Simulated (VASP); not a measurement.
# KCaCl3 (Pm-3m) in VASP: a series of runs

The runs below take KCaCl3 through single point, with PBEsol.

Everything below comes from runs of VASP 6.6.1. Logs are shortened: lines on timing, memory, paths and dates and some standing lists are left out, and cuts for length are marked.

### 1 The cell of the first run

It takes space group Pm-3m (No. 221, cubic). The conventional cell has a = 5.306 Å, b = 5.306 Å, c = 5.306 Å, α = 90.00°, β = 90.00°, γ = 90.00°. K (site symmetry m-3m) has 12 Cl at 3.75 Å and 8 Ca at 4.59 Å within 4.9 Å. Ca (site symmetry m-3m) has 6 Cl at 2.65 Å within 3.5 Å. Cl (site symmetry 4/mmm) has 2 Ca at 2.65 Å within 3.5 Å.

### 2 Single point, PBEsol

INCAR

```
  PREC = Accurate
  ENCUT = 520
  EDIFF = 1E-7
  ISMEAR = 0
  SIGMA = 0.05
  LREAL = False
  LASPH = True
  NELM = 100
  ALGO = Normal
  ISIF = 2
  LWAVE = False
  LCHARG = False
  GGA = PS
  NBANDS = 28
```

KPOINTS

```
regular mesh
0
Gamma
  4 4 4
```

POSCAR

```
KCaCl3
1.0
    5.3057653136      0.0000000000      0.0000000000
    0.0000000000      5.3057653136      0.0000000000
    0.0000000000      0.0000000000      5.3057653136
K Ca Cl
1 1 3
Direct
    0.0000000000      0.0000000000      0.0000000000
    0.5000000000      0.5000000000      0.5000000000
    0.0000000000      0.5000000000      0.5000000000
    0.5000000000      0.0000000000      0.5000000000
    0.5000000000      0.5000000000      0.0000000000
```

Potentials or basis: VASP PAW PBE potentials, release 64 (K_sv, Ca_sv, Cl).

Command:

```console
cat potpaw_PBE.64/K_sv/POTCAR potpaw_PBE.64/Ca_sv/POTCAR potpaw_PBE.64/Cl/POTCAR > POTCAR
mpirun -np 1 vasp_std > vasp.out
```

OUTCAR:

```text
PREC = Accurate
   ENCUT = 520
   EDIFF = 1E-7
   ISMEAR = 0
   LREAL = False
   LASPH = True
   NELM = 100
   ISIF = 2
   GGA = PS

 ion  position               nearest neighbor table
   1  0.000  0.000  0.000-
   2  0.500  0.500  0.500-   3 2.65   4 2.65   5 2.65   5 2.65   4 2.65   3 2.65
   3  0.000  0.500  0.500-   2 2.65   2 2.65
   4  0.500  0.000  0.500-   2 2.65   2 2.65
   5  0.500  0.500  0.000-   2 2.65   2 2.65

  LATTYP: Found a simple cubic cell.
 ALAT       =     5.3057653136

  Lattice vectors:

 A1 = (   5.3057653136,   0.0000000000,   0.0000000000)
 A2 = (   0.0000000000,   5.3057653136,   0.0000000000)
 A3 = (   0.0000000000,   0.0000000000,   5.3057653136)

Analysis of symmetry for initial positions (statically):
=====================================================================
 Subroutine PRICEL returns:
 Original cell was already a primitive cell.

 Routine SETGRP: Setting up the symmetry group for a
 simple cubic supercell.

 Subroutine GETGRP returns: Found 48 space group operations
 (whereof 48 operations were pure point group operations)
 out of a pool of 48 trial point group operations.

The static configuration has the point symmetry O_h .

Analysis of symmetry for dynamics (positions and initial velocities):
=====================================================================
 Subroutine PRICEL returns:
 Original cell was already a primitive cell.

 Routine SETGRP: Setting up the symmetry group for a
 simple cubic supercell.

 Subroutine GETGRP returns: Found 48 space group operations
 (whereof 48 operations were pure point group operations)
 out of a pool of 48 trial point group operations.

The dynamic configuration has the point symmetry O_h .

 Subroutine INISYM returns: Found 48 space group operations
 (whereof 48 operations are pure point group operations),
 and found     1 'primitive' translations

----------------------------------------------------------------------------------------

                                     Primitive cell

  volume of cell :     149.3634

  direct lattice vectors                    reciprocal lattice vectors
     5.305765314  0.000000000  0.000000000     0.188474224  0.000000000  0.000000000
     0.000000000  5.305765314  0.000000000     0.000000000  0.188474224  0.000000000
     0.000000000  0.000000000  5.305765314     0.000000000  0.000000000  0.188474224

  length of vectors
     5.305765314  5.305765314  5.305765314     0.188474224  0.188474224  0.188474224

  position of ions in fractional coordinates (direct lattice)
     0.000000000  0.000000000  0.000000000
     0.500000000  0.500000000  0.500000000
     0.000000000  0.500000000  0.500000000
     0.500000000  0.000000000  0.500000000
     0.500000000  0.500000000  0.000000000

  ion indices of the primitive-cell ions
   primitive index   ion index
                 1           1
                 2           2
                 3           3
                 4           4
                 5           5

----------------------------------------------------------------------------------------

 KPOINTS: regular mesh

Automatic generation of k-mesh.
 Grid dimensions read from file:
 generate k-points for:    4    4    4

 Generating k-lattice:

  Cartesian coordinates                     Fractional coordinates (reciprocal lattice)
     0.047118556  0.000000000  0.000000000     0.250000000  0.000000000  0.000000000
     0.000000000  0.047118556  0.000000000     0.000000000  0.250000000  0.000000000
     0.000000000  0.000000000  0.047118556     0.000000000  0.000000000  0.250000000

  Length of vectors
     0.047118556  0.047118556  0.047118556

  Shift w.r.t. Gamma in fractional coordinates (k-lattice)
     0.000000000  0.000000000  0.000000000

 Subroutine IBZKPT returns following result:
 ===========================================

 Found     10 irreducible k-points:

 Following reciprocal coordinates:
            Coordinates               Weight
  0.000000  0.000000  0.000000      1.000000
  0.250000  0.000000  0.000000      6.000000
  0.500000  0.000000  0.000000      3.000000
  0.250000  0.250000  0.000000     12.000000
  0.500000  0.250000  0.000000     12.000000
  0.500000  0.500000  0.000000      3.000000
  0.250000  0.250000  0.250000      8.000000
  0.500000  0.250000  0.250000     12.000000
  0.500000  0.500000  0.250000      6.000000
  0.500000  0.500000  0.500000      1.000000
   k-points           NKPTS =     10   k-points in BZ     NKDIM =     10   number of bands    NBANDS=     28
   number of dos      NEDOS =    301   number of ions     NIONS =      5
   total plane-waves  NPLWV =  64000
   dimension x,y,z NGX =    40 NGY =   40 NGZ =   40
   dimension x,y,z NGXF=    80 NGYF=   80 NGZF=   80
   ions per type =               1   1   3
   NGX,Y,Z   is equivalent  to a cutoff of  12.53, 12.53, 12.53 a.u.
   NGXF,Y,Z  is equivalent  to a cutoff of  25.07, 25.07, 25.07 a.u.
 SYSTEM =  unknown system
   PREC   = accura    normal or accurate (medium, high low for compatibility)
   ISTART =      0    job   : 0-new  1-cont  2-samecut
   ICHARG =      2    charge: 1-file 2-atom 10-const
   ISPIN  =      1    spin polarized calculation?
   LNONCOLLINEAR =      F non collinear calculations
   LSORBIT =      F    spin-orbit coupling
   LASPH  =      T    aspherical Exc in radial PAW
   ENCUT  =  520.0 eV  38.22 Ry    6.18 a.u.   9.87  9.87  9.87*2*pi/ulx,y,z
   NELM   =    100;   NELMIN=  2; NELMDL= -5     # of ELM steps
   EDIFF  = 0.1E-06   stopping-criterion for ELM
   LREAL  =      F    real-space projection
   EDIFFG = 0.1E-05   stopping-criterion for IOM
   NSW    =      0    number of steps for IOM
   IBRION =     -1    ionic relax: 0-MD 1-quasi-New 2-CG
   NFREE  =      0    steps in history (QN), initial steepest desc. (CG)
   ISIF   =      2    stress and relaxation
   ISYM   =      2    0-nonsym 1-usesym 2-fastsym
   POTIM  = 0.5000    time-step for ionic-motion
   TEBEG  =    0.0;   TEEND  =   0.0 temperature during run
   PSTRESS=    0.0 pullay stress
   NELECT =      40.0000    total number of electrons
   NUPDOWN=      -1.0000    fix difference up-down
   EMIN   =  10.00;   EMAX   =-10.00  energy-range for DOS
   EFERMI =   0.00;   METHOD = LEGACY
   ISMEAR =     0;   SIGMA  =   0.05  broadening in eV -4-tet -1-fermi 0-gaus
   EFERMI_NEDOS =   21; number of points for ismear=-14 and -15
   IALGO  =     38    algorithm
   IMIX   =      4    mixing-type and parameters
     AMIX     =   0.40;   BMIX     =  1.00
     AMIX_MAG =   1.60;   BMIX_MAG =  1.00
  volume/ion in A,a.u.               =      29.87       201.59
  Fermi-wavevector in a.u.,A,eV,Ry     =   1.055229  1.994094 15.150205  1.113509
  Thomas-Fermi vector in A             =   2.190419
   LORBIT       =      0    0 simple, 1 ext, 2 COOP (PROOUT), +10 PAW based schemes
   GGA     = PS    functional components
   LHFCALC =     F    Hartree Fock is set to
   AEXX    =    0.0000 exact exchange contribution
   IVDW    =     0    specifies the selected vdW correction
   LEPSILON=     F    determine dielectric tensor
   LRPA    =     F    only Hartree local field effects (RPA)
 non-spin polarized calculation
 Gauss-broadening in eV      SIGMA  =   0.05
  energy-cutoff  :      520.00
  volume of cell :      149.36
 maximum number of plane-waves:      4068
 NGX is ok and might be reduce to    40
   NGX = 19   NGY = 19   NGZ = 19

 number of electron      39.9999980 magnetization

 Free energy of the ion-electron system (eV)
  ---------------------------------------------------
  ext. energy  EPLUGINS =         0.00000000
  ---------------------------------------------------
  free energy    TOTEN  =       -20.22941616 eV

  energy without entropy =      -20.22941616  energy(sigma->0) =      -20.22941616

 E-fermi :  -0.7115     XC(G=0):  -7.9219

 val. band max:       -0.9312910131   @ k =   0.5000   0.5000   0.5000
 cond. band min:       3.8126908275   @ k =   0.0000   0.0000   0.0000
 fundamental gap:      4.7439818406
 Fermi energy:        -0.7115091838

 k-point     1 :       0.0000    0.0000    0.0000
  band No.  band energies     occupation
      1     -38.6357      2.00000
      2     -29.0534      2.00000
      3     -19.8070      2.00000
      4     -19.8070      2.00000
      5     -19.8070      2.00000
      6     -13.8805      2.00000
[... 20 lines left out ...]
     27       6.2558      0.00000
     28       6.2558      0.00000

 k-point     2 :       0.2500    0.0000    0.0000
  band No.  band energies     occupation
      1     -38.6355      2.00000
      2     -29.0533      2.00000
      3     -19.8331      2.00000
      4     -19.8067      2.00000
      5     -19.8067      2.00000
      6     -13.8202      2.00000
[... 20 lines left out ...]
     27       6.5847      0.00000
     28       6.6386      0.00000

 k-point     3 :       0.5000    0.0000    0.0000
  band No.  band energies     occupation
      1     -38.6354      2.00000
      2     -29.0532      2.00000
      3     -19.8587      2.00000
      4     -19.8065      2.00000
      5     -19.8065      2.00000
      6     -13.7762      2.00000
[... 20 lines left out ...]
     27       6.9259      0.00000
     28       7.2061      0.00000

 k-point     4 :       0.2500    0.2500    0.0000
  band No.  band energies     occupation
      1     -38.6354      2.00000
      2     -29.0532      2.00000
      3     -19.8329      2.00000
      4     -19.8327      2.00000
      5     -19.8064      2.00000
      6     -13.7472      2.00000
[... 144 lines left out ...]
     27       7.5933      0.00000
     28       7.6604      0.00000

 k-point     9 :       0.5000    0.5000    0.2500
  band No.  band energies     occupation
      1     -38.6349      2.00000
      2     -29.0528      2.00000
      3     -19.8577      2.00000
      4     -19.8577      2.00000
      5     -19.8318      2.00000
      6     -13.5043      2.00000
[... 20 lines left out ...]
     27       7.0776      0.00000
     28       7.6688      0.00000

 k-point    10 :       0.5000    0.5000    0.5000
  band No.  band energies     occupation
      1     -38.6348      2.00000
      2     -29.0527      2.00000
      3     -19.8573      2.00000
      4     -19.8573      2.00000
      5     -19.8573      2.00000
      6     -13.3956      2.00000
[... 20 lines left out ...]
     27       6.7890      0.00000
     28       8.8933      0.00000

------------------------ aborting loop because EDIFF is reached ----------------------------------------

  FORCE on cell =-STRESS in cart. coord.  units (eV):
  Direction    XX          YY          ZZ          XY          YZ          ZX
  --------------------------------------------------------------------------------------
  -------------------------------------------------------------------------------------
  Total        0.0580276      0.0580276      0.0580276     -0.0000000     -0.0000000      0.0000000
  in kB        0.6224451      0.6224451      0.6224451     -0.0000000     -0.0000000      0.0000000
  external PRESSURE =       0.6224451 kB  Pullay stress =       0.0000000 kB

 VOLUME and BASIS-vectors are now :
 -----------------------------------------------------------------------------
  energy-cutoff  :      520.00
  volume of cell :      149.36
      direct lattice vectors                 reciprocal lattice vectors
     5.305765314  0.000000000  0.000000000     0.188474224  0.000000000  0.000000000
     0.000000000  5.305765314  0.000000000     0.000000000  0.188474224  0.000000000
     0.000000000  0.000000000  5.305765314     0.000000000  0.000000000  0.188474224

 POSITION                                       TOTAL-FORCE (eV/Angst)
 -----------------------------------------------------------------------------------
      0.00000      0.00000      0.00000         0.000000      0.000000      0.000000
      2.65288      2.65288      2.65288         0.000000      0.000000      0.000000
      0.00000      2.65288      2.65288         0.000000      0.000000      0.000000
      2.65288      0.00000      2.65288         0.000000      0.000000      0.000000
      2.65288      2.65288      0.00000         0.000000      0.000000      0.000000
 -----------------------------------------------------------------------------------
    total drift:                                0.000000      0.000000     -0.000000

  FREE ENERGIE OF THE ION-ELECTRON SYSTEM (eV)
  ---------------------------------------------------
  free  energy   TOTEN  =       -20.2294161602 eV

  energy  without entropy=      -20.2294161601  energy(sigma->0) =      -20.22941616
```

It took 30 s on 1 thread of AMD EPYC 7R13 (Zen 3), shared host; peak memory 0.21 GiB.

What came out:

* Free energy: -20.2294 eV
* Pressure: 0.1 GPa
* Band gap on the k mesh: 4.74 eV, indirect (least direct gap 5.02 eV)

Caveat: the PAW data sets were made with another functional, which shifts forces and pressure a little.

(Continued in part 2 of 2.)
